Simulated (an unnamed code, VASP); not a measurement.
**NaH in two plane-wave programs**

Wanted: the spread between two codes on one cell, functional and k mesh. The cell is taken from a series of runs on this material, whose earlier steps may have relaxed, scaled, displaced or heated it; both programs get it as it stands.

Calculated with the unnamed code; plane waves, with VASP 6.6.1 beside it; PBEsol.

### Step 1. The structure

The structure is cubic, space group Fm-3m (No. 225). The conventional cell has a = 4.815 Å, b = 4.815 Å, c = 4.815 Å, α = 90.00°, β = 90.00°, γ = 90.00°. Nearest to Na lie 6 H at 2.41 Å. Nearest to H lie 6 Na at 2.41 Å. Farther neighbours are not listed.

Structure file:

```xyz
2
Lattice="0.0000 2.4076 2.4076 2.4076 0.0000 2.4076 2.4076 2.4076 0.0000" Properties=species:S:1:pos:R:3 pbc="T T T"
Na    0.0000    0.0000    0.0000
H     2.4076    2.4076    2.4076
```

### Step 2. VASP: zone-centre phonons, PBEsol

Second derivatives magnify differences that forces hide, and they need a tight electronic threshold.

Lines of VASP's logs that name or quote its potential files are left out.

The input, INCAR:

```
SYSTEM = NaH
PREC = Accurate
ENCUT = 500
EDIFF = 1E-08
NELM = 120
ISMEAR = 0
SIGMA = 0.01
LREAL = .FALSE.
ALGO = Normal
GGA = PS
NBANDS = 10
LORBIT = 11
LWAVE = .FALSE.
LCHARG = .FALSE.
ISIF = 2
IBRION = 8
LEPSILON = .TRUE.
LASPH = .TRUE.
GGA_COMPAT = .FALSE.
EFERMI = MIDGAP
KPAR = 2
```

The input, POSCAR:

```
NaH
1.0
    0.0000000000      2.4076078024      2.4076078024
    2.4076078024      0.0000000000      2.4076078024
    2.4076078024      2.4076078024      0.0000000000
Na H
1 1
Direct
    0.0000000000      0.0000000000      0.0000000000
    0.5000000000      0.5000000000      0.5000000000
```

The input, KPOINTS:

```
Automatic mesh
0
Gamma
8 8 8
0 0 0
```

PAW data sets: Na_pv and H (PBE family, release 64).

On the command line:

```
> mpirun -np 2 vasp_std
```

Numbers of over 12 decimals in the logs are rounded to 6 here.

The program printed:

```text
[banner, memory and clock lines left out]
running    2 mpi-ranks, on    1 nodes
 distrk:  each k-point on    1 cores,    2 groups
 distr:  one band on    1 cores,    1 groups

 POSCAR found type information on POSCAR NaH
 POSCAR found :  2 types and       2 ions
|                                                                             |
|               ----> ADVICE to this user running VASP <----                  |
|                                                                             |
|     You enforced a specific xc type in the INCAR file but a different       |
|     [... a line on the potential file left out ...]
|     I HOPE YOU KNOW WHAT YOU ARE DOING!                                     |
|                                                                             |

 LDA part: xc-table for (Slater+PW92), standard interpolation
 POSCAR, INCAR and KPOINTS ok, starting setup
 FFT: planning ... GRIDC
 FFT: planning ... GRID_SOFT
 FFT: planning ... GRID
 WAVECAR not read
 entering main loop
       N       E                     dE             d eps       ncg     rms          rms(c)
DAV:   1     0.304118487047E+02    0.30412E+02   -0.47734E+03   582   0.824E+02
DAV:   2    -0.446601434979E+01   -0.34878E+02   -0.34542E+02   614   0.179E+02
DAV:   3    -0.545581721242E+01   -0.98980E+00   -0.98886E+00   678   0.308E+01
DAV:   4    -0.546234596015E+01   -0.65287E-02   -0.65283E-02   680   0.262E+00
DAV:   5    -0.546241554963E+01   -0.69589E-04   -0.69589E-04   652   0.270E-01    0.291E+00
DAV:   6    -0.516479499373E+01    0.29762E+00   -0.30476E-01   718   0.357E+00    0.135E+00
DAV:   7    -0.508308513673E+01    0.81710E-01   -0.27360E-01   638   0.247E+00    0.322E-01
DAV:   8    -0.508552456407E+01   -0.24394E-02   -0.69507E-03   646   0.107E+00    0.615E-02
DAV:   9    -0.508553339715E+01   -0.88331E-05   -0.63965E-04   724   0.333E-01    0.169E-02
DAV:  10    -0.508552228863E+01    0.11109E-04   -0.34310E-05   654   0.459E-02    0.286E-03
DAV:  11    -0.508552292745E+01   -0.63882E-06   -0.13002E-06   668   0.711E-03    0.225E-03
DAV:  12    -0.508552272552E+01    0.20194E-06   -0.15155E-07   638   0.245E-03    0.175E-04
DAV:  13    -0.508552273447E+01   -0.89477E-08   -0.65474E-09   538   0.556E-04
   1 F= -.50855227E+01 E0= -.50855227E+01  d E =0.000000E+00
 Linear response reoptimize wavefunctions to high precision
DAV:   1    -0.508552275010E+01   -0.15632E-07   -0.19687E-10   398   0.106E-04
DAV:   2    -0.508552275011E+01   -0.11823E-10   -0.11621E-11   326   0.349E-05
 Linear response G [H, r] |phi>, progress :
  Direction:   1
       N       E                     dE             d eps       ncg     rms
RMM:   1    -0.185826621647E+02   -0.18583E+02   -0.22583E+02   810   0.121E+02
RMM:   2    -0.214074760849E+02   -0.28248E+01   -0.49662E+00  1118   0.208E+01
RMM:   3    -0.214406266808E+02   -0.33151E-01   -0.13288E-01  1105   0.300E+00
RMM:   4    -0.214413994173E+02   -0.77274E-03   -0.83380E-03  1092   0.562E-01
RMM:   5    -0.214414458337E+02   -0.46416E-04   -0.10345E-03  1143   0.167E-01
RMM:   6    -0.214414463696E+02   -0.53584E-06   -0.99880E-05  1118   0.350E-02
RMM:   7    -0.214414464104E+02   -0.40854E-07   -0.26709E-05  1107   0.130E-02
RMM:   8    -0.214414463120E+02    0.98425E-07   -0.12401E-05  1040   0.528E-03
RMM:   9    -0.214414458155E+02    0.49652E-06   -0.28095E-06   931   0.281E-03
RMM:  10    -0.214414465925E+02   -0.77701E-06   -0.96542E-06   695   0.166E-03
RMM:  11    -0.214414461405E+02    0.45198E-06   -0.48842E-06   589   0.122E-03
RMM:  12    -0.214414460000E+02    0.14053E-06   -0.33995E-06   511   0.105E-03
RMM:  13    -0.214414463487E+02   -0.34868E-06   -0.69188E-06   485   0.873E-04
RMM:  14    -0.214414461403E+02    0.20833E-06   -0.49592E-06   450   0.817E-04
RMM:  15    -0.214414460006E+02    0.13972E-06   -0.56718E-06   432   0.844E-04
RMM:  16    -0.214414462820E+02   -0.28140E-06   -0.85671E-06   404   0.796E-04
 Linear response G [H, r] |phi>, progress :
  Direction:   2
       N       E                     dE             d eps       ncg     rms
RMM:   1    -0.191287318246E+02   -0.19129E+02   -0.23827E+02   810   0.114E+02
RMM:   2    -0.212741312170E+02   -0.21454E+01   -0.46144E+00  1091   0.190E+01
RMM:   3    -0.213050831200E+02   -0.30952E-01   -0.14189E-01  1117   0.303E+00
RMM:   4    -0.213060354728E+02   -0.95235E-03   -0.95943E-03  1089   0.620E-01
RMM:   5    -0.213060980718E+02   -0.62599E-04   -0.10675E-03  1151   0.170E-01
RMM:   6    -0.213060995777E+02   -0.15059E-05   -0.99590E-05  1117   0.360E-02
RMM:   7    -0.213060989344E+02    0.64331E-06   -0.22726E-05  1127   0.127E-02
RMM:   8    -0.213060987948E+02    0.13963E-06   -0.60758E-06  1063   0.391E-03
RMM:   9    -0.213060990427E+02   -0.24798E-06   -0.54330E-06   966   0.206E-03
RMM:  10    -0.213060989959E+02    0.46839E-07   -0.42475E-06   741   0.127E-03
[...]
Linear response G [H, r] |phi>, progress :
  Direction:   3
       N       E                     dE             d eps       ncg     rms
RMM:   1    -0.217094174516E+02   -0.21709E+02   -0.24748E+02   776   0.109E+02
RMM:   2    -0.245147023305E+02   -0.28053E+01   -0.37093E+00  1075   0.172E+01
RMM:   3    -0.245352957763E+02   -0.20593E-01   -0.11586E-01  1085   0.279E+00
RMM:   4    -0.245361923575E+02   -0.89658E-03   -0.35305E-03  1085   0.419E-01
[...]
RMM:   2    -0.271120391423E+00   -0.45664E-02   -0.33033E-03  1078   0.401E-01
RMM:   3    -0.271141456736E+00   -0.21065E-04   -0.93226E-05  1080   0.670E-02
RMM:   4    -0.271142055037E+00   -0.59830E-06   -0.21767E-06  1072   0.100E-02
RMM:   5    -0.271142073137E+00   -0.18100E-07   -0.74143E-08  1093   0.192E-03
RMM:   6    -0.271142073810E+00   -0.67213E-09   -0.27308E-09   968   0.339E-04
 change of polarisation eV/A/(eV/A) component  3 :    -0.166     0.195     0.542
 dielectric tensor                  component  3 :    -1.075     1.266     4.516
 Linear response to external field, progress :
  Direction:   1
       N       E                     dE             d eps       ncg     rms          rms(c)
RMM:   1    -0.175607235955E+00   -0.17561E+00   -0.33341E-01  1465   0.312E+00
RMM:   2    -0.179433147957E+00   -0.38259E-02   -0.37198E-03  2194   0.427E-01    0.524E-01
RMM:   3    -0.178385567807E+00    0.10476E-02   -0.14488E-03  2131   0.195E-01    0.317E-01
RMM:   4    -0.195723706347E+00   -0.17338E-01   -0.35215E-03  2090   0.312E-01    0.312E-02
RMM:   5    -0.197610617730E+00   -0.18869E-02   -0.67794E-05  2195   0.540E-02    0.328E-03
RMM:   6    -0.197653256793E+00   -0.42639E-04   -0.16814E-06  2133   0.749E-03    0.107E-03
RMM:   7    -0.197622015726E+00    0.31241E-04   -0.69682E-08  2157   0.202E-03    0.297E-04
RMM:   8    -0.197644991056E+00   -0.22975E-04   -0.73423E-09  2290   0.670E-04    0.839E-05
RMM:   9    -0.197641109204E+00    0.38819E-05   -0.45028E-10  2091   0.152E-04    0.254E-05
RMM:  10    -0.197640733261E+00    0.37594E-06   -0.40803E-10  1308   0.452E-05    0.212E-06
 change of polarisation eV/A/(eV/A) component  1 :     0.346    -0.124    -0.077
 dielectric tensor                  component  1 :     3.244    -0.803    -0.496
 Linear response to external field, progress :
  Direction:   2
       N       E                     dE             d eps       ncg     rms          rms(c)
RMM:   1    -0.175607258138E+00   -0.17561E+00   -0.33341E-01  1466   0.312E+00
RMM:   2    -0.179433132995E+00   -0.38259E-02   -0.37296E-03  2201   0.428E-01    0.524E-01
RMM:   3    -0.178385447394E+00    0.10477E-02   -0.14491E-03  2142   0.195E-01    0.317E-01
RMM:   4    -0.195723118329E+00   -0.17338E-01   -0.35237E-03  2104   0.313E-01    0.312E-02
RMM:   5    -0.197611879572E+00   -0.18888E-02   -0.68379E-05  2205   0.542E-02    0.326E-03
RMM:   6    -0.197653616840E+00   -0.41737E-04   -0.16457E-06  2144   0.743E-03    0.108E-03
RMM:   7    -0.197621861698E+00    0.31755E-04   -0.69132E-08  2163   0.201E-03    0.294E-04
RMM:   8    -0.197644967642E+00   -0.23106E-04   -0.74041E-09  2290   0.673E-04    0.836E-05
RMM:   9    -0.197641117344E+00    0.38503E-05   -0.39847E-10  2117   0.153E-04    0.280E-05
RMM:  10    -0.197640732603E+00    0.38474E-06   -0.17690E-10  1351   0.466E-05    0.200E-06
 change of polarisation eV/A/(eV/A) component  2 :    -0.083     0.346     0.023
 dielectric tensor                  component  2 :    -0.538     3.244     0.146
 Linear response to external field, progress :
  Direction:   3
       N       E                     dE             d eps       ncg     rms          rms(c)
RMM:   1    -0.175607262971E+00   -0.17561E+00   -0.33341E-01  1463   0.312E+00
RMM:   2    -0.179433161017E+00   -0.38259E-02   -0.37243E-03  2202   0.428E-01    0.524E-01
RMM:   3    -0.178385403369E+00    0.10478E-02   -0.14485E-03  2141   0.195E-01    0.317E-01
RMM:   4    -0.195723459766E+00   -0.17338E-01   -0.35226E-03  2103   0.313E-01    0.312E-02
RMM:   5    -0.197612582764E+00   -0.18891E-02   -0.68061E-05  2205   0.541E-02    0.325E-03
RMM:   6    -0.197653427646E+00   -0.40845E-04   -0.16699E-06  2143   0.747E-03    0.108E-03
RMM:   7    -0.197622013422E+00    0.31414E-04   -0.69777E-08  2162   0.202E-03    0.297E-04
RMM:   8    -0.197644842019E+00   -0.22829E-04   -0.73822E-09  2303   0.672E-04    0.825E-05
RMM:   9    -0.197641225699E+00    0.36163E-05   -0.47039E-10  2103   0.151E-04    0.265E-05
RMM:  10    -0.197640751793E+00    0.47391E-06   -0.28275E-10  1334   0.451E-05    0.203E-06
 change of polarisation eV/A/(eV/A) component  3 :     0.003    -0.024     0.346
 dielectric tensor                  component  3 :     0.021    -0.157     3.244
 Linear response DOF=           2
 Linear response progress:
  Degree of freedom:   1/  2
       N       E                     dE             d eps       ncg     rms          rms(c)
RMM:   1    -0.157741703231E+00   -0.15774E+00   -0.34613E-01  1229   0.575E+00
RMM:   2    -0.161581266140E+00   -0.38396E-02   -0.16982E-02  1961   0.121E+00    0.921E-03
RMM:   3    -0.161717114094E+00   -0.13585E-03   -0.43737E-04  2269   0.188E-01    0.384E-03
RMM:   4    -0.161753005901E+00   -0.35892E-04   -0.17211E-05  2297   0.378E-02    0.235E-03
RMM:   5    -0.161781317347E+00   -0.28311E-04   -0.14173E-06  2219   0.105E-02    0.526E-04
RMM:   6    -0.161784101307E+00   -0.27840E-05   -0.19523E-07  2293   0.302E-03    0.104E-04
RMM:   7    -0.161784109082E+00   -0.77749E-08   -0.40572E-08  2358   0.113E-03    0.409E-05
 first order change of Fermi-energy   0.18533E-04
 force on displaced ion       1 direction 1 :  -0.889   0.000   0.000
 Born effective charge ion    1 direction 1 :   0.963   0.000   0.000
 Linear response progress:
  Degree of freedom:   2/  2
       N       E                     dE             d eps       ncg     rms          rms(c)
RMM:   1    -0.156196314722E-01   -0.15620E-01   -0.42332E-03  2185   0.410E-01
RMM:   2    -0.157040165525E-01   -0.84385E-04   -0.11886E-04  2107   0.487E-02    0.747E-02
RMM:   3    -0.160976983200E-01   -0.39368E-03   -0.19633E-05  2138   0.246E-02    0.437E-02
RMM:   4    -0.169340842592E-01   -0.83639E-03   -0.44287E-05  2123   0.342E-02    0.249E-03
RMM:   5    -0.169415065172E-01   -0.74223E-05   -0.71552E-07  2003   0.602E-03    0.588E-04
RMM:   6    -0.169377287433E-01    0.37778E-05   -0.30557E-08  2209   0.160E-03    0.144E-04
RMM:   7    -0.169369674200E-01    0.76132E-06   -0.21653E-09  2280   0.304E-04    0.203E-05
RMM:   8    -0.169370762673E-01   -0.10885E-06   -0.47796E-10  2248   0.675E-05    0.872E-06
RMM:   9    -0.169370999169E-01   -0.23650E-07   -0.41354E-10  2147   0.172E-05    0.799E-07
RMM:  10    -0.169370970532E-01    0.28637E-08   -0.40154E-10  2314   0.819E-06    0.275E-07
 first order change of Fermi-energy  -0.10135E-02
 force on displaced ion       2 direction 1 :  -0.920   0.000   0.000
 Born effective charge ion    2 direction 1 :  -0.962   0.000   0.000
 Born effective charges drift removed
 Linear response finished
```

OUTCAR, selected parts (step 2):

```text
ion  position               nearest neighbor table
   1  0.000  0.000  0.000-
   2  0.500  0.500  0.500-

  LATTYP: Found a face centered cubic cell.
 ALAT       =     4.8152156048

 Subroutine GETGRP returns: Found 48 space group operations
 (whereof 48 operations were pure point group operations)

The static configuration has the point symmetry O_h .

 Found     29 irreducible k-points:

   k-points           NKPTS =     29   k-points in BZ     NKDIM =     29   number of bands    NBANDS=     10

   dimension x,y,z NGX =    28 NGY =   28 NGZ =   28
   dimension x,y,z NGXF=    56 NGYF=   56 NGZF=   56

   ENCUT  =  500.0 eV  36.75 Ry    6.06 a.u.   6.21  6.21  6.21*2*pi/ulx,y,z

   NELECT =       8.0000    total number of electrons

 k-points in reciprocal lattice and weights: Automatic mesh
   0.00000000  0.00000000  0.00000000       0.002
   0.12500000  0.00000000  0.00000000       0.016
   0.25000000  0.00000000  0.00000000       0.016
   0.37500000  0.00000000  0.00000000       0.016
   0.50000000  0.00000000  0.00000000       0.008
   0.12500000  0.12500000  0.00000000       0.012
   0.25000000  0.12500000  0.00000000       0.047
   0.37500000  0.12500000  0.00000000       0.047
   0.50000000  0.12500000  0.00000000       0.047
[...]
-0.37500000  0.50000000  0.12500000       0.023
  -0.25000000  0.50000000  0.25000000       0.012

 average (electrostatic) potential at core
       1 -48.7473       2 -33.7062

  Total       -0.0672859     -0.0672859     -0.0672859      0.0000000      0.0000000      0.0000000
  in kB       -3.8623122     -3.8623122     -3.8623122      0.0000000      0.0000000      0.0000000
  external PRESSURE =      -3.8623122 kB  Pullay stress =       0.0000000 kB

  energy-cutoff  :      500.00
  volume of cell :       27.91
      direct lattice vectors                 reciprocal lattice vectors
     0.000000000  2.407607802  2.407607802    -0.207675021  0.207675021  0.207675021
     2.407607802  0.000000000  2.407607802     0.207675021 -0.207675021  0.207675021
     2.407607802  2.407607802  0.000000000     0.207675021  0.207675021 -0.207675021

 POSITION                                       TOTAL-FORCE (eV/Angst)
 -----------------------------------------------------------------------------------
      0.00000      0.00000      0.00000        -0.000000      0.000000     -0.000000
      2.40761      2.40761      2.40761         0.000000     -0.000000      0.000000
 -----------------------------------------------------------------------------------
    total drift:                               -0.000000      0.000000      0.000000

 MACROSCOPIC STATIC DIELECTRIC TENSOR (including local field effects in DFT)
 ------------------------------------------------------
           3.243635     0.000000     0.000000
           0.000000     3.243635    -0.000000
           0.000000    -0.000000     3.243635
 ------------------------------------------------------

 PIEZOELECTRIC TENSOR (including local field effects)  for field in x, y, z        (C/m^2)
          XX          YY          ZZ          XY          YZ          ZX
  --------------------------------------------------------------------------------
  x     0.00000     0.00000     0.00000     0.00000     0.00000     0.00000
  y     0.00000     0.00000     0.00000     0.00000     0.00000     0.00000
  z     0.00000     0.00000     0.00000     0.00000     0.00000     0.00000

 BORN EFFECTIVE CHARGES (including local field effects) (in |e|, cummulative output)
 ---------------------------------------------------------------------------------
 ion    1
    1     0.96253     0.00000     0.00000
    2    -0.00000     0.96253    -0.00000
    3    -0.00000     0.00000     0.96253
 ion    2
    1    -0.96253     0.00000    -0.00000
    2     0.00000    -0.96253     0.00000
    3     0.00000    -0.00000    -0.96253

 Eigenvectors and eigenvalues of the dynamical matrix
 ----------------------------------------------------

   1 f  =   15.307419 THz    96.179347 2PiTHz  510.600521 cm-1    63.306368 meV
             X         Y         Z           dx          dy          dz
      0.000000  0.000000  0.000000    -0.156524    0.125858    0.000000
      2.407608  2.407608  2.407608     0.763434   -0.613863    0.000000

   2 f  =   15.307419 THz    96.179347 2PiTHz  510.600521 cm-1    63.306368 meV
             X         Y         Z           dx          dy          dz
      0.000000  0.000000  0.000000     0.125858    0.156524    0.000000
      2.407608  2.407608  2.407608    -0.613863   -0.763434    0.000000

   3 f  =   15.307419 THz    96.179347 2PiTHz  510.600521 cm-1    63.306368 meV
             X         Y         Z           dx          dy          dz
      0.000000  0.000000  0.000000     0.000000    0.000000   -0.200848
      2.407608  2.407608  2.407608     0.000000    0.000000    0.979622

   4 f/i=    0.051880 THz     0.325972 2PiTHz    1.730534 cm-1     0.214559 meV
             X         Y         Z           dx          dy          dz
      0.000000  0.000000  0.000000    -0.019788   -0.524862    0.826915
      2.407608  2.407608  2.407608    -0.004057   -0.107610    0.169539

   5 f/i=    0.051880 THz     0.325972 2PiTHz    1.730534 cm-1     0.214559 meV
             X         Y         Z           dx          dy          dz
      0.000000  0.000000  0.000000     0.978704   -0.042272   -0.003410
      2.407608  2.407608  2.407608     0.200659   -0.008667   -0.000699

   6 f/i=    0.051880 THz     0.325972 2PiTHz    1.730534 cm-1     0.214559 meV
             X         Y         Z           dx          dy          dz
      0.000000  0.000000  0.000000     0.037510    0.826071    0.525224
      2.407608  2.407608  2.407608     0.007690    0.169366    0.107684

 MACROSCOPIC STATIC DIELECTRIC TENSOR IONIC CONTRIBUTION
 ------------------------------------------------------
           6.639534    -0.000000     0.000000
          -0.000000     6.639534    -0.000000
           0.000000    -0.000000     6.639534
 ------------------------------------------------------

 ELASTIC MODULI CONTR FROM IONIC RELAXATION (kBar)
 Direction    XX          YY          ZZ          XY          YZ          ZX
 --------------------------------------------------------------------------------
 XX           0.0000      0.0000      0.0000      0.0000      0.0000      0.0000
 YY           0.0000      0.0000      0.0000      0.0000      0.0000      0.0000
 ZZ           0.0000      0.0000      0.0000      0.0000      0.0000      0.0000
 XY           0.0000      0.0000      0.0000      0.0000      0.0000      0.0000
 YZ           0.0000      0.0000      0.0000      0.0000      0.0000      0.0000
 ZX           0.0000      0.0000      0.0000      0.0000      0.0000      0.0000
 --------------------------------------------------------------------------------

 PIEZOELECTRIC TENSOR IONIC CONTR  for field in x, y, z        (C/m^2)
          XX          YY          ZZ          XY          YZ          ZX
  --------------------------------------------------------------------------------
  x     0.00000     0.00000     0.00000     0.00000     0.00000     0.00000
  y     0.00000     0.00000     0.00000     0.00000     0.00000     0.00000
  z     0.00000     0.00000     0.00000     0.00000     0.00000     0.00000
```

[end of part 1 of 2]

[Lines on the potential files, build, host, timing and source positions are cut from VASP's logs without a mark.]

[Logs are printed without paths, hosts, clocks, repeated set-up lines and the standing remarks that a program may print on its own settings, such as how far it seeks lower states.]

[Hosts, paths, dates, database ids (printed as entryN), source tags and the programs' standing remarks are cut or masked in the printed files.]

[VASP runs that did not converge can be left out without a line of their own.]
